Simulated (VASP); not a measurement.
# EuAl3Ag2 (P6/mmm) in VASP: single point with PBEsol

Aim: the single point of EuAl3Ag2 with PBEsol.

All numbers are computed with VASP 6.6.1; they aren't measurements. Logs are shortened: lines on timing, memory, paths and dates and some standing lists are left out, and cuts for length are marked.

### Step 1. The cell of the first run

The structure is hexagonal, space group P6/mmm (No. 191). Conventional cell: a = 5.514 Å, b = 5.514 Å, c = 4.356 Å, α = 90.00°, β = 90.00°, γ = 120.00°. Ag (site symmetry -6m2) has 6 Al at 2.70 Å and 3 Eu at 3.18 Å and 3 Ag at 3.18 Å within 3.6 Å. Al (site symmetry mmm) has 4 Ag at 2.70 Å and 4 Al at 2.76 Å and 4 Eu at 3.51 Å within 3.6 Å. Eu (site symmetry 6/mmm) has 6 Ag at 3.18 Å and 12 Al at 3.51 Å and 2 Eu at 4.36 Å within 4.4 Å.

### Step 2. Single point, PBEsol, collinear spin, ferromagnetic start

Contents of INCAR:

```
SYSTEM = EuAl3Ag2
ALGO     = Fast           ! electronic algorithm
EDIFF    = 1E-6           ! SCF threshold, eV
ENCUT    = 520            ! plane-wave cutoff, eV
GGA      = PS             ! functional
ISIF     = 2              ! what is computed and relaxed
ISMEAR   = 0              ! smearing method
ISPIN    = 2              ! spin polarisation
LASPH    = .TRUE.         ! aspherical terms in the spheres
LCHARG   = .FALSE.        ! write CHGCAR
LMAXMIX  = 6              ! l up to which the mixer works
LORBIT   = 11             ! projections on sites
LREAL    = .FALSE.        ! projectors in reciprocal space
LWAVE    = .FALSE.        ! write WAVECAR
MAGMOM   = 0 0 0 0 0 7.4  ! initial moments
NBANDS   = 37             ! bands
NELM     = 150            ! most SCF steps
PREC     = Accurate       ! precision mode
SIGMA    = 0.05           ! smearing width, eV
```

Contents of KPOINTS:

```
k-points
0
G
  6 6 8
  0 0 0
```

Contents of POSCAR:

```
EuAl3Ag2
1.0
    5.5142520835      0.0000000029      0.0000000000
   -2.7571260442      4.7754823858      0.0000000000
    0.0000000000      0.0000000000      4.3560543591
Ag Al Eu
2 3 1
Direct
    0.3333333333      0.6666666667      0.0000000000
    0.6666666667      0.3333333333      0.0000000000
    0.5000000000      0.0000000000      0.5000000000
    0.0000000000      0.5000000000      0.5000000000
    0.5000000000      0.5000000000      0.5000000000
    0.0000000000      0.0000000000      0.0000000000
```

Potentials or basis: VASP PAW PBE potentials, release 64 (Ag, Al, Eu).

The run is started by

```
> cat potpaw_PBE.64/Ag/POTCAR potpaw_PBE.64/Al/POTCAR potpaw_PBE.64/Eu/POTCAR > POTCAR
> mpirun -np 1 vasp_std > vasp.out
```

OUTCAR:

```text
SYSTEM = EuAl3Ag2
   EDIFF = 1E-6
   ENCUT = 520
   GGA = PS
   ISIF = 2
   ISMEAR = 0
   ISPIN = 2
   LASPH = .TRUE.
   LORBIT = 11
   LREAL = .FALSE.
   NELM = 150
   PREC = Accurate

 ion  position               nearest neighbor table
   1  0.333  0.667  0.000-   4 2.70   4 2.70   3 2.70   3 2.70   5 2.70   5 2.70   6 3.18   2 3.18
                             2 3.18   6 3.18   6 3.18   2 3.18
   2  0.667  0.333  0.000-   4 2.70   4 2.70   3 2.70   3 2.70   5 2.70   5 2.70   6 3.18   1 3.18
                             1 3.18   6 3.18   6 3.18   1 3.18
   3  0.500  0.000  0.500-   1 2.70   2 2.70   1 2.70   2 2.70   5 2.76   5 2.76   4 2.76   4 2.76

   4  0.000  0.500  0.500-   1 2.70   2 2.70   1 2.70   2 2.70   5 2.76   5 2.76   3 2.76   3 2.76

   5  0.500  0.500  0.500-   1 2.70   2 2.70   1 2.70   2 2.70   4 2.76   4 2.76   3 2.76   3 2.76

   6  0.000  0.000  0.000-   1 3.18   2 3.18   2 3.18   1 3.18   2 3.18   1 3.18

  LATTYP: Found a hexagonal cell.
 ALAT       =     5.5142520835
 C/A-ratio  =     0.7899628623

  Lattice vectors:

 A1 = (   5.5142520835,   0.0000000029,   0.0000000000)
 A2 = (  -2.7571260442,   4.7754823858,   0.0000000000)
 A3 = (   0.0000000000,   0.0000000000,   4.3560543591)

Analysis of symmetry for initial positions (statically):
=====================================================================
 Subroutine PRICEL returns:
 Original cell was already a primitive cell.

 Routine SETGRP: Setting up the symmetry group for a
 hexagonal supercell.

 Subroutine GETGRP returns: Found 24 space group operations
 (whereof 24 operations were pure point group operations)
 out of a pool of 24 trial point group operations.

The static configuration has the point symmetry D_6h.

Analysis of symmetry for dynamics (positions and initial velocities):
=====================================================================
 Subroutine PRICEL returns:
 Original cell was already a primitive cell.

 Routine SETGRP: Setting up the symmetry group for a
 hexagonal supercell.

 Subroutine GETGRP returns: Found 24 space group operations
 (whereof 24 operations were pure point group operations)
 out of a pool of 24 trial point group operations.

The dynamic configuration has the point symmetry D_6h.

Analysis of structural, dynamic, and magnetic symmetry:
=====================================================================
 Subroutine PRICEL returns:
 Original cell was already a primitive cell.

 Routine SETGRP: Setting up the symmetry group for a
 hexagonal supercell.

 Subroutine GETGRP returns: Found 24 space group operations
 (whereof 24 operations were pure point group operations)
 out of a pool of 24 trial point group operations.

The overall configuration has the point symmetry D_6h.

 Subroutine INISYM returns: Found 24 space group operations
 (whereof 24 operations are pure point group operations),
 and found     1 'primitive' translations

----------------------------------------------------------------------------------------

                                     Primitive cell

  volume of cell :     114.7089

  direct lattice vectors                    reciprocal lattice vectors
     5.514252083  0.000000003  0.000000000     0.181348256  0.104701465  0.000000000
    -2.757126044  4.775482386  0.000000000    -0.000000000  0.209402929  0.000000000
     0.000000000  0.000000000  4.356054359     0.000000000  0.000000000  0.229565547

  length of vectors
     5.514252083  5.514252084  4.356054359     0.209402929  0.209402929  0.229565547

  position of ions in fractional coordinates (direct lattice)
     0.333333333  0.666666667  0.000000000
     0.666666667  0.333333333  0.000000000
     0.500000000  0.000000000  0.500000000
     0.000000000  0.500000000  0.500000000
     0.500000000  0.500000000  0.500000000
     0.000000000  0.000000000  0.000000000

  ion indices of the primitive-cell ions
   primitive index   ion index
                 1           1
[... 56 lines left out ...]
  0.166667  0.000000  0.375000     12.000000
  0.333333  0.000000  0.375000     12.000000
 [... further k-points ...]
   k-points           NKPTS =     35   k-points in BZ     NKDIM =     35   number of bands    NBANDS=     37
   number of dos      NEDOS =    301   number of ions     NIONS =      6
   total plane-waves  NPLWV =  56448
   dimension x,y,z NGX =    42 NGY =   42 NGZ =   32
   dimension x,y,z NGXF=    84 NGYF=   84 NGZF=   64
   ions per type =               2   3   1
   NGX,Y,Z   is equivalent  to a cutoff of  12.66, 12.66, 12.21 a.u.
   NGXF,Y,Z  is equivalent  to a cutoff of  25.32, 25.32, 24.43 a.u.
 SYSTEM =  EuAl3Ag2
   PREC   = accura    normal or accurate (medium, high low for compatibility)
   ISTART =      0    job   : 0-new  1-cont  2-samecut
   ICHARG =      2    charge: 1-file 2-atom 10-const
   ISPIN  =      2    spin polarized calculation?
   LNONCOLLINEAR =      F non collinear calculations
   LSORBIT =      F    spin-orbit coupling
   LASPH  =      T    aspherical Exc in radial PAW
   ENCUT  =  520.0 eV  38.22 Ry    6.18 a.u.  10.25 10.25  8.10*2*pi/ulx,y,z
   NELM   =    150;   NELMIN=  2; NELMDL= -5     # of ELM steps
   EDIFF  = 0.1E-05   stopping-criterion for ELM
   LREAL  =      F    real-space projection
   EDIFFG = 0.1E-04   stopping-criterion for IOM
   NSW    =      0    number of steps for IOM
   IBRION =     -1    ionic relax: 0-MD 1-quasi-New 2-CG
   NFREE  =      0    steps in history (QN), initial steepest desc. (CG)
   ISIF   =      2    stress and relaxation
   ISYM   =      2    0-nonsym 1-usesym 2-fastsym
   POTIM  = 0.5000    time-step for ionic-motion
   TEBEG  =    0.0;   TEEND  =   0.0 temperature during run
   PSTRESS=    0.0 pullay stress
   NELECT =      48.0000    total number of electrons
   NUPDOWN=      -1.0000    fix difference up-down
   EMIN   =  10.00;   EMAX   =-10.00  energy-range for DOS
   EFERMI =   0.00;   METHOD = LEGACY
   ISMEAR =     0;   SIGMA  =   0.05  broadening in eV -4-tet -1-fermi 0-gaus
   EFERMI_NEDOS =   21; number of points for ismear=-14 and -15
   IALGO  =     68    algorithm
   IMIX   =      4    mixing-type and parameters
     AMIX     =   0.40;   BMIX     =  1.00
     AMIX_MAG =   1.60;   BMIX_MAG =  1.00
  volume/ion in A,a.u.               =      19.12       129.02
  Fermi-wavevector in a.u.,A,eV,Ry     =   1.224493  2.313956 20.400335  1.499382
  Thomas-Fermi vector in A             =   2.359565
   LORBIT       =     11    0 simple, 1 ext, 2 COOP (PROOUT), +10 PAW based schemes
   GGA     = PS    functional components
   LHFCALC =     F    Hartree Fock is set to
   AEXX    =    0.0000 exact exchange contribution
   IVDW    =     0    specifies the selected vdW correction
   LEPSILON=     F    determine dielectric tensor
   LRPA    =     F    only Hartree local field effects (RPA)
 spin polarized calculation
 RMM-DIIS sequential band-by-band and
 Gauss-broadening in eV      SIGMA  =   0.05
  energy-cutoff  :      520.00
  volume of cell :      114.71
 maximum number of plane-waves:      3112
 NGX is ok and might be reduce to    42
   NGX = 21   NGY = 21   NGZ = 17

 number of electron      47.9999993 magnetization       6.9358979

 Free energy of the ion-electron system (eV)
  ---------------------------------------------------
  ext. energy  EPLUGINS =         0.00000000
  ---------------------------------------------------
  free energy    TOTEN  =       -32.73832031 eV

  energy without entropy =      -32.73530831  energy(sigma->0) =      -32.73681431

 E-fermi :   6.8475     XC(G=0): -10.8828

 val. band max:        6.8325876242   @ k =   0.0000   0.0000   0.5000
 cond. band min:       6.8658127891   @ k =   0.3333   0.3333   0.2500
 fundamental gap:      0.0332251649
 Fermi energy:         6.8475392568

 spin component 1

 k-point     1 :       0.0000    0.0000    0.0000
  band No.  band energies     occupation
      1     -34.3307      1.00000
      2     -13.1256      1.00000
      3     -13.1256      1.00000
      4     -13.0282      1.00000
      5      -2.7638      1.00000
      6       0.1410      1.00000
[... 925 lines left out ...]
     35      11.4335      0.00000
     36      11.9271      0.00000

 [... further k-points ...]

 spin component 2

 k-point     1 :       0.0000    0.0000    0.0000
  band No.  band energies     occupation
      1     -31.3166      1.00000
      2     -10.9600      1.00000
      3     -10.9600      1.00000
      4     -10.8206      1.00000
      5      -2.7173      1.00000
      6       0.1400      1.00000
[... 925 lines left out ...]
     35      12.1434      0.00000
     36      12.3760      0.00000

 [... further k-points ...]

 [bands above 36 left out]

------------------------ aborting loop because EDIFF is reached ----------------------------------------

  FORCE on cell =-STRESS in cart. coord.  units (eV):
  Direction    XX          YY          ZZ          XY          YZ          ZX
  --------------------------------------------------------------------------------------
  -------------------------------------------------------------------------------------
  Total       -0.1356911     -0.1356911     -0.1506349     -0.0000000      0.0000000      0.0000000
  in kB       -1.8952425     -1.8952425     -2.1039670     -0.0000000      0.0000000      0.0000000
  external PRESSURE =      -1.9648173 kB  Pullay stress =       0.0000000 kB

 VOLUME and BASIS-vectors are now :
 -----------------------------------------------------------------------------
  energy-cutoff  :      520.00
  volume of cell :      114.71
      direct lattice vectors                 reciprocal lattice vectors
     5.514252083  0.000000003  0.000000000     0.181348256  0.104701465  0.000000000
    -2.757126044  4.775482386  0.000000000    -0.000000000  0.209402929  0.000000000
     0.000000000  0.000000000  4.356054359     0.000000000  0.000000000  0.229565547

 POSITION                                       TOTAL-FORCE (eV/Angst)
 -----------------------------------------------------------------------------------
     -0.00000      3.18365      0.00000         0.000000      0.000000      0.000000
      2.75713      1.59183      0.00000         0.000000     -0.000000      0.000000
      2.75713      0.00000      2.17803        -0.000000      0.000000      0.000000
     -1.37856      2.38774      2.17803        -0.000000      0.000000      0.000000
      1.37856      2.38774      2.17803        -0.000000      0.000000      0.000000
      0.00000      0.00000      0.00000        -0.000000      0.000000      0.000000
 -----------------------------------------------------------------------------------
    total drift:                               -0.000000      0.000000      0.000000

  FREE ENERGIE OF THE ION-ELECTRON SYSTEM (eV)
  ---------------------------------------------------
  free  energy   TOTEN  =       -32.7383203092 eV

  energy  without entropy=      -32.7353083092  energy(sigma->0) =      -32.73681431

 total charge

# of ion       s       p       d       f       tot
--------------------------------------------------
    1        0.510   0.457   9.058   0.000  10.025
    2        0.510   0.457   9.058   0.000  10.025
    3        0.401   0.379   0.000   0.000   0.780
    4        0.401   0.379   0.000   0.000   0.780
    5        0.401   0.379   0.000   0.000   0.780
    6        2.032   5.712   0.388   6.561  14.693
--------------------------------------------------
tot          4.254   7.764  18.504   6.561  37.083

 magnetization (x)

# of ion       s       p       d       f       tot
--------------------------------------------------
    1        0.001   0.008   0.000   0.000   0.009
    2        0.001   0.008   0.000   0.000   0.009
    3       -0.003   0.000   0.000   0.000  -0.003
    4       -0.003   0.000   0.000   0.000  -0.003
    5       -0.003   0.000   0.000   0.000  -0.003
    6       -0.009  -0.097   0.080   6.537   6.511
--------------------------------------------------
tot         -0.018  -0.081   0.081   6.537   6.519
```

Wall time 21 min (1 thread of AMD EPYC 7R13, shared host); peak memory 0.43 GiB.

What came out:

* Free energy: -32.7383 eV
* Pressure: -0.2 GPa
* Net moment: 6.94 μB per cell
* Site moments: Ag +0.01; Al -0.00; Eu +6.51 μB
* Valence electrons inside the program's atomic spheres: Ag 10.03; Al 0.78; Eu 14.69

Caveat: the PAW data sets were made with another functional, which shifts forces and pressure a little; spin-orbit coupling is left out, which moves the levels of the heavy elements; semilocal functionals describe open f shells poorly, which spoils levels, moments and volumes. The state reached can hang on the start; a lower one may exist.
